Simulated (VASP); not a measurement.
# PIr2 (Fm-3m) in VASP: notebook, part 2 of 2

VASP 6.6.1. The steps go on from the part before.

## 4. Single point, PBEsol (14.54 Å³/atom)

This run uses another cell than the first one, of 14.54 Å³/atom.

The input, INCAR:

```
SYSTEM = PIr2
PREC = Accurate
ENCUT = 500
EDIFF = 1E-6
ISMEAR = 0
SIGMA = 0.1
LREAL = .False.
LASPH = .True.
NELM = 120
ALGO = Normal
ISIF = 2
LWAVE = .False.
LCHARG = .True.
GGA = PS
LELF = .True.
LVHAR = .True.
NBANDS = 18
GGA_COMPAT = .False.
```

The input, KPOINTS:

```
Automatic mesh
0
Gamma
  14 14 14
  0 0 0
```

The input, POSCAR:

```
PIr2
1.0
    0.0000000000      2.7937333756      2.7937333756
    2.7937333756      0.0000000000      2.7937333756
    2.7937333756      2.7937333756      0.0000000000
P Ir
1 2
Direct
    0.0000000000      0.0000000000      0.0000000000
    0.2500000000      0.2500000000      0.2500000000
    0.7500000000      0.7500000000      0.7500000000
```

Potentials or basis: VASP PAW PBE potentials, release 64 (P, Ir).

On the command line:

```console
$ cat potpaw_PBE.64/P/POTCAR potpaw_PBE.64/Ir/POTCAR > POTCAR
$ mpirun -np 1 vasp_std > vasp.out
```

OUTCAR:

```text
SYSTEM = PIr2
   PREC = Accurate
   ENCUT = 500
   EDIFF = 1E-6
   ISMEAR = 0
   LREAL = .False.
   LASPH = .True.
   NELM = 120
   ISIF = 2
   GGA = PS

 ion  position               nearest neighbor table
   1  0.000  0.000  0.000-   3 2.42   3 2.42   2 2.42   2 2.42   3 2.42   2 2.42   3 2.42   2 2.42

   2  0.250  0.250  0.250-   1 2.42   1 2.42   1 2.42   1 2.42   3 2.79   3 2.79   3 2.79   3 2.79
                             3 2.79   3 2.79
   3  0.750  0.750  0.750-   1 2.42   1 2.42   1 2.42   1 2.42   2 2.79   2 2.79   2 2.79   2 2.79
                             2 2.79   2 2.79

  LATTYP: Found a face centered cubic cell.
 ALAT       =     5.5874667512

  Lattice vectors:

 A1 = (   0.0000000000,   2.7937333756,   2.7937333756)
 A2 = (   2.7937333756,   0.0000000000,   2.7937333756)
 A3 = (   2.7937333756,   2.7937333756,   0.0000000000)

Analysis of symmetry for initial positions (statically):
=====================================================================
 Subroutine PRICEL returns:
 Original cell was already a primitive cell.

 Routine SETGRP: Setting up the symmetry group for a
 face centered cubic supercell.

 Subroutine GETGRP returns: Found 48 space group operations
 (whereof 48 operations were pure point group operations)
 out of a pool of 48 trial point group operations.

The static configuration has the point symmetry O_h .

Analysis of symmetry for dynamics (positions and initial velocities):
=====================================================================
 Subroutine PRICEL returns:
 Original cell was already a primitive cell.

 Routine SETGRP: Setting up the symmetry group for a
 face centered cubic supercell.

 Subroutine GETGRP returns: Found 48 space group operations
 (whereof 48 operations were pure point group operations)
 out of a pool of 48 trial point group operations.

The dynamic configuration has the point symmetry O_h .

 Subroutine INISYM returns: Found 48 space group operations
[... 118 lines left out ...]
     AMIX     =   0.40;   BMIX     =  1.00
     AMIX_MAG =   1.60;   BMIX_MAG =  1.00
  volume/ion in A,a.u.               =      14.54        98.10
  Fermi-wavevector in a.u.,A,eV,Ry     =   1.322683  2.499509 23.803266  1.749491
  Thomas-Fermi vector in A             =   2.452346
   LORBIT       =      0    0 simple, 1 ext, 2 COOP (PROOUT), +10 PAW based schemes
   GGA     = PS    functional components
   LHFCALC =     F    Hartree Fock is set to
   AEXX    =    0.0000 exact exchange contribution
   IVDW    =     0    specifies the selected vdW correction
   LEPSILON=     F    determine dielectric tensor
   LRPA    =     F    only Hartree local field effects (RPA)
 non-spin polarized calculation
 Gauss-broadening in eV      SIGMA  =   0.10
  energy-cutoff  :      500.00
  volume of cell :       43.61
 maximum number of plane-waves:      1123
 NGX is ok and might be reduce to    30
   NGX = 15   NGY = 15   NGZ = 15

 number of electron      22.9999998 magnetization

 Free energy of the ion-electron system (eV)
  ---------------------------------------------------
  ext. energy  EPLUGINS =         0.00000000
  ---------------------------------------------------
  free energy    TOTEN  =       -26.69118638 eV

  energy without entropy =      -26.68770353  energy(sigma->0) =      -26.68944496

 E-fermi :   9.3841     XC(G=0): -12.9359

 val. band max:        9.3553883836   @ k =   0.3571   0.1429   0.0000
 cond. band min:       9.3938598857   @ k =  -0.1429   0.0714   0.0000
 fundamental gap:      0.0384715021
 Fermi energy:         9.3840969128

 k-point     1 :       0.0000    0.0000    0.0000
  band No.  band energies     occupation
      1      -4.8708      2.00000
      2       2.0355      2.00000
      3       2.0355      2.00000
      4       2.0355      2.00000
      5       3.6618      2.00000
      6       3.6618      2.00000
[... 481 lines left out ...]
      5       4.1670      2.00000
      6       4.5664      2.00000
[... 10 lines left out ...]
     17      16.6689      0.00000
     18      16.6988      0.00000

 [... further k-points ...]

------------------------ aborting loop because EDIFF is reached ----------------------------------------

  FORCE on cell =-STRESS in cart. coord.  units (eV):
  Direction    XX          YY          ZZ          XY          YZ          ZX
  --------------------------------------------------------------------------------------
  -------------------------------------------------------------------------------------
  Total       -2.0107642     -2.0107642     -2.0107642     -0.0000000     -0.0000000     -0.0000000
  in kB      -73.8731905    -73.8731905    -73.8731905     -0.0000000     -0.0000000     -0.0000000
  external PRESSURE =     -73.8731905 kB  Pullay stress =       0.0000000 kB

 VOLUME and BASIS-vectors are now :
 -----------------------------------------------------------------------------
  energy-cutoff  :      500.00
  volume of cell :       43.61
      direct lattice vectors                 reciprocal lattice vectors
     0.000000000  2.793733376  2.793733376    -0.178971982  0.178971982  0.178971982
     2.793733376  0.000000000  2.793733376     0.178971982 -0.178971982  0.178971982
     2.793733376  2.793733376  0.000000000     0.178971982  0.178971982 -0.178971982

 POSITION                                       TOTAL-FORCE (eV/Angst)
 -----------------------------------------------------------------------------------
      0.00000      0.00000      0.00000         0.000000      0.000000      0.000000
      1.39687      1.39687      1.39687        -0.000000     -0.000000     -0.000000
      4.19060      4.19060      4.19060         0.000000      0.000000      0.000000
 -----------------------------------------------------------------------------------
    total drift:                               -0.000000      0.000000      0.000000

  FREE ENERGIE OF THE ION-ELECTRON SYSTEM (eV)
  ---------------------------------------------------
  free  energy   TOTEN  =       -26.6911863845 eV

  energy  without entropy=      -26.6877035296  energy(sigma->0) =      -26.68944496
```

It took 2.8 min on 1 thread of Intel Xeon 8481C, shared host; peak memory 0.22 GiB.

Results:

| Item | Value |
| --- | --- |
| Free energy | -26.6912 eV |
| Pressure | -7.4 GPa |
| Band gap on the k mesh | zero (an odd number of electrons rules out a gap without spin polarisation) |

Caveat: the cell stands under tension; the PAW data sets were made with another functional, which shifts forces and pressure a little; spin-orbit coupling is left out, which moves the levels of the heavy elements.

## 5. Summary

| spin | cell | k mesh | gap on the mesh (eV) | pressure (GPa) |
| --- | --- | --- | --- | --- |
| collinear | a = 3.914 Å, angles 60.0°, 3 atoms | 6 × 6 × 6 | none | 1.1 |
| off | a = 3.912 Å, angles 60.0°, 3 atoms | 14 × 14 × 14 | none | 1.2 |
| off | a = 3.951 Å, angles 60.0°, 3 atoms | 14 × 14 × 14 | none | -7.4 |

Alike in all rows: task single point; level PBEsol; potentials or basis VASP PAW PBE potentials, release 64 (P, Ir); cutoff (eV) 500; smearing gaussian 0.1 eV.

Caveats: the PAW data sets were made with another functional, which shifts forces and pressure a little; spin-orbit coupling is left out, which moves the levels of the heavy elements; the cell stands under tension (at least some runs).

Total energies depend on the potentials used, so only differences within one code and one set of settings carry meaning.

The gap in the log of VASP goes by the Fermi energy; the results here count the filled bands.